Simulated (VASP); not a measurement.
# SrAl2 in VASP: reference runs

Aim: a first look at SrAl2 with PBE, on the cell as given.

All numbers are computed with VASP 6.6.1; they aren't measurements. Logs are shortened: lines on timing, memory, paths and dates and some standing lists are left out, and cuts for length are marked.

## 1. The cell of the first run

The cell holds a slab with vacuum, 12 atoms: a = 4.465 Å, b = 4.465 Å, c = 28.045 Å, α = 90.00°, β = 90.00°, γ = 90.00°.

## 2. Single point, PBE (the (0 0 1) slab of SrAl2, cut from the database cell, not relaxed)

INCAR reads:

```
SYSTEM = SrAl2
  ALGO = Normal
  DIPOL = 0.5 0.5 0.500
  EDIFF = 1E-7
  ENCUT = 520
  GGA = PE
  IDIPOL = 3
  ISIF = 2
  ISMEAR = -1
  LASPH = .TRUE.
  LCHARG = .FALSE.
  LDIPOL = .TRUE.
  LREAL = .FALSE.
  LWAVE = .FALSE.
  NBANDS = 44
  NELM = 80
  PREC = Accurate
  SIGMA = 0.05
```

KPOINTS reads:

```
k-points
0
G
  6 6 1
  0 0 0
```

POSCAR reads:

```
SrAl2
1.0
    4.4654826100      0.0000000000      0.0000000000
    0.0000000000      4.4654826100      0.0000000000
    0.0000000000      0.0000000000     28.0453586966
Sr Al
4 8
Direct
    0.0000000000      0.5000000000      0.2674239285
    0.5000000000      0.0000000000      0.4508423784
    0.0000000000      0.5000000000      0.5491576216
    0.5000000000      0.0000000000      0.7325760715
    0.5000000000      0.0000000000      0.3021967265
    0.0000000000      0.0000000000      0.3591331534
    0.5000000000      0.5000000000      0.3591331534
    0.0000000000      0.5000000000      0.4160695804
    0.5000000000      0.0000000000      0.5839304196
    0.0000000000      0.0000000000      0.6408668466
    0.5000000000      0.5000000000      0.6408668466
    0.0000000000      0.5000000000      0.6978032735
```

Potentials or basis: VASP PAW PBE potentials, release 64 (Sr_sv, Al).

Command:

```
cat potpaw_PBE.64/Sr_sv/POTCAR potpaw_PBE.64/Al/POTCAR > POTCAR
mpirun -np 1 vasp_std > vasp.out
```

OUTCAR:

```text
SYSTEM = SrAl2
   EDIFF = 1E-7
   ENCUT = 520
   GGA = PE
   ISIF = 2
   ISMEAR = -1
   LASPH = .TRUE.
   LREAL = .FALSE.
   NELM = 80
   PREC = Accurate

 ion  position               nearest neighbor table
   1  0.000  0.500  0.267-   5 3.30   5 3.30   5 3.30   5 3.30   6 3.41   7 3.41   7 3.41   6 3.41
                             8 4.17
   2  0.500  0.000  0.451-   8 3.30   8 3.30   8 3.30   8 3.30   7 3.41   6 3.41   6 3.41   7 3.41
                             9 3.73   5 4.17   3 4.19   3 4.19   3 4.19   3 4.19
   3  0.000  0.500  0.549-   9 3.30   9 3.30   9 3.30   9 3.30  10 3.41  11 3.41  11 3.41  10 3.41
                             8 3.73  12 4.17   2 4.19   2 4.19   2 4.19   2 4.19
   4  0.500  0.000  0.733-  12 3.30  12 3.30  12 3.30  12 3.30  11 3.41  10 3.41  10 3.41  11 3.41
                             9 4.17
   5  0.500  0.000  0.302-   6 2.74   7 2.74   7 2.74   6 2.74   1 3.30   1 3.30   1 3.30   1 3.30
                             2 4.17
   6  0.000  0.000  0.359-   5 2.74   5 2.74   8 2.74   8 2.74   7 3.16   7 3.16   7 3.16   7 3.16
                             1 3.41   1 3.41   2 3.41   2 3.41
   7  0.500  0.500  0.359-   5 2.74   5 2.74   8 2.74   8 2.74   6 3.16   6 3.16   6 3.16   6 3.16
                             1 3.41   1 3.41   2 3.41   2 3.41
   8  0.000  0.500  0.416-   6 2.74   7 2.74   6 2.74   7 2.74   2 3.30   2 3.30   2 3.30   2 3.30
                             3 3.73   1 4.17
   9  0.500  0.000  0.584-  10 2.74  11 2.74  11 2.74  10 2.74   3 3.30   3 3.30   3 3.30   3 3.30
                             2 3.73   4 4.17
  10  0.000  0.000  0.641-  12 2.74  12 2.74   9 2.74   9 2.74  11 3.16  11 3.16  11 3.16  11 3.16
                             4 3.41   4 3.41   3 3.41   3 3.41
  11  0.500  0.500  0.641-  12 2.74  12 2.74   9 2.74   9 2.74  10 3.16  10 3.16  10 3.16  10 3.16
                             4 3.41   4 3.41   3 3.41   3 3.41
  12  0.000  0.500  0.698-  10 2.74  11 2.74  10 2.74  11 2.74   4 3.30   4 3.30   4 3.30   4 3.30
                             3 4.17

  LATTYP: Found a simple tetragonal cell.
 ALAT       =     4.4654826100
 C/A-ratio  =     6.2804765231

  Lattice vectors:

 A1 = (   4.4654826100,   0.0000000000,   0.0000000000)
 A2 = (   0.0000000000,   4.4654826100,   0.0000000000)
 A3 = (   0.0000000000,   0.0000000000,  28.0453586966)

Analysis of symmetry for initial positions (statically):
=====================================================================
 Subroutine PRICEL returns:
 Original cell was already a primitive cell.

 Routine SETGRP: Setting up the symmetry group for a
 simple tetragonal supercell.

 Subroutine GETGRP returns: Found 16 space group operations
 (whereof  8 operations were pure point group operations)
 out of a pool of 16 trial point group operations.

The static configuration has the point symmetry D_2d.
 The point group associated with its full space group is D_4h.

Analysis of symmetry for dynamics (positions and initial velocities):
=====================================================================
 Subroutine PRICEL returns:
 Original cell was already a primitive cell.

[... 143 lines left out ...]
   LRPA    =     F    only Hartree local field effects (RPA)
 non-spin polarized calculation
  energy-cutoff  :      520.00
  volume of cell :      559.24
 maximum number of plane-waves:     15133
 NGX is ok and might be reduce to    36
   NGX = 17   NGY = 17   NGZ =105

 dipolmoment           0.000000      0.000000      0.000000 electrons x Angstroem

 number of electron      64.0000002 magnetization

 dipolmoment           0.000000      0.000000     -0.000000 electrons x Angstroem

 Free energy of the ion-electron system (eV)
  ---------------------------------------------------
  ext. energy  EPLUGINS =         0.00000000
  ---------------------------------------------------
  free energy    TOTEN  =       -38.69513536 eV

  energy without entropy =      -38.65595096  energy(sigma->0) =      -38.67554316

 E-fermi :   1.4161     XC(G=0):  -5.6119

 val. band max:        1.4015315465   @ k =   0.3333   0.3333   0.0000
 cond. band min:       1.4178837958   @ k =   0.3333   0.0000   0.0000
 fundamental gap:      0.0163522492
 Fermi energy:         1.4161270439

 k-point     1 :       0.0000    0.0000    0.0000
  band No.  band energies     occupation
      1     -34.7235      2.00000
      2     -34.7235      2.00000
      3     -34.2186      2.00000
      4     -34.2059      2.00000
      5     -16.8698      2.00000
      6     -16.8698      2.00000
[... 459 lines left out ...]
     43       4.3918      0.00000
     44       4.3918      0.00000

------------------------ aborting loop because EDIFF is reached ----------------------------------------

 vacuum level on the upper side and lower side of the slab       (xc-potential included)        -0.261        -0.261

  FORCE on cell =-STRESS in cart. coord.  units (eV):
  Direction    XX          YY          ZZ          XY          YZ          ZX
  --------------------------------------------------------------------------------------
  -------------------------------------------------------------------------------------
  Total       -1.0492433     -1.0492433      0.6346399      0.0000000     -0.0000000      0.0000000
  in kB       -3.0059999     -3.0059999      1.8181937      0.0000000     -0.0000000      0.0000000
  external PRESSURE =      -1.3979354 kB  Pullay stress =       0.0000000 kB

 VOLUME and BASIS-vectors are now :
 -----------------------------------------------------------------------------
  energy-cutoff  :      520.00
  volume of cell :      559.24
      direct lattice vectors                 reciprocal lattice vectors
     4.465482610  0.000000000  0.000000000     0.223939961  0.000000000  0.000000000
     0.000000000  4.465482610  0.000000000     0.000000000  0.223939961  0.000000000
     0.000000000  0.000000000 28.045358697     0.000000000  0.000000000  0.035656524

 POSITION                                       TOTAL-FORCE (eV/Angst)
 -----------------------------------------------------------------------------------
      0.00000      2.23274      7.50000         0.000000     -0.000000      0.009384
      2.23274      0.00000     12.64404        -0.000000      0.000000      0.028914
      0.00000      2.23274     15.40132         0.000000     -0.000000     -0.028914
      2.23274      0.00000     20.54536         0.000000     -0.000000     -0.009384
      2.23274      0.00000      8.47522         0.000000      0.000000     -0.111772
      0.00000      0.00000     10.07202         0.000000     -0.000000     -0.009102
      2.23274      2.23274     10.07202         0.000000     -0.000000     -0.009102
      0.00000      2.23274     11.66882         0.000000      0.000000      0.112906
      2.23274      0.00000     16.37654         0.000000     -0.000000     -0.112906
      0.00000      0.00000     17.97334         0.000000      0.000000      0.009102
      2.23274      2.23274     17.97334         0.000000      0.000000      0.009102
      0.00000      2.23274     19.57014         0.000000      0.000000      0.111772
 -----------------------------------------------------------------------------------
    total drift:                                0.000000      0.000000     -0.000000

  FREE ENERGIE OF THE ION-ELECTRON SYSTEM (eV)
  ---------------------------------------------------
  free  energy   TOTEN  =       -38.6951353616 eV

  energy  without entropy=      -38.6559509553  energy(sigma->0) =      -38.67554316

 vacuum level on the upper side and lower side of the slab         3.598         3.598
```

OSZICAR:

```text
N       E                     dE             d eps       ncg     rms          rms(c)
DAV:   1     0.375006670633E+03    0.37501E+03   -0.25307E+04   944   0.114E+03
DAV:   2    -0.135309355664E+01   -0.37636E+03   -0.36268E+03  1068   0.260E+02
DAV:   3    -0.388475650593E+02   -0.37494E+02   -0.37004E+02  1264   0.624E+01
[... 18 lines left out ...]
DAV:  22    -0.386951278005E+02   -0.66586E-05   -0.16615E-06   744   0.356E-03    0.136E-03
DAV:  23    -0.386951340436E+02   -0.62431E-05   -0.10064E-06   740   0.224E-03    0.130E-03
DAV:  24    -0.386951348507E+02   -0.80701E-06   -0.19054E-07   684   0.107E-03    0.701E-04
DAV:  25    -0.386951353169E+02   -0.46625E-06   -0.99673E-08   740   0.416E-04    0.544E-04
DAV:  26    -0.386951353616E+02   -0.44718E-07   -0.91327E-09   660   0.209E-04
   1 F= -.38695135E+02 E0= -.38675543E+02  d E =-.391844E-01
```

Wall time 5.1 min (1 thread of Intel Xeon 6975P-C (Granite Rapids), shared host); peak memory 0.66 GiB.

What came out:

```yaml
Free_energy: -38.6951 eV
Largest_force: 0.113 eV/Å
Band_gap_on_the_k_mesh: none (metal or under the smearing width)
```

Forces in eV/Å, atoms in the order of the input:
```
Sr   0.000  0.000  0.009
Sr   0.000  0.000  0.029
Sr   0.000  0.000 -0.029
Sr   0.000  0.000 -0.009
Al   0.000  0.000 -0.112
Al   0.000  0.000 -0.009
Al   0.000  0.000 -0.009
Al   0.000  0.000  0.113
Al   0.000  0.000 -0.113
Al   0.000  0.000  0.009
Al   0.000  0.000  0.009
Al   0.000  0.000  0.112
```

Levels at points of the mesh, in eV from the Fermi level:
```csv
k point,band 29,band 30,band 31,band 32,band 33,band 34,band 35,band 36
"(0.00, 0.00, 0.00)",-1.09,-0.51,-0.10,0.15,0.30,0.50,0.74,0.94
"(0.50, 0.00, 0.00)",-0.80,-0.80,-0.76,-0.76,0.49,0.49,0.60,0.60
"(0.50, 0.50, 0.00)",-1.89,-1.89,-1.73,-1.73,0.65,0.65,1.37,1.37
```
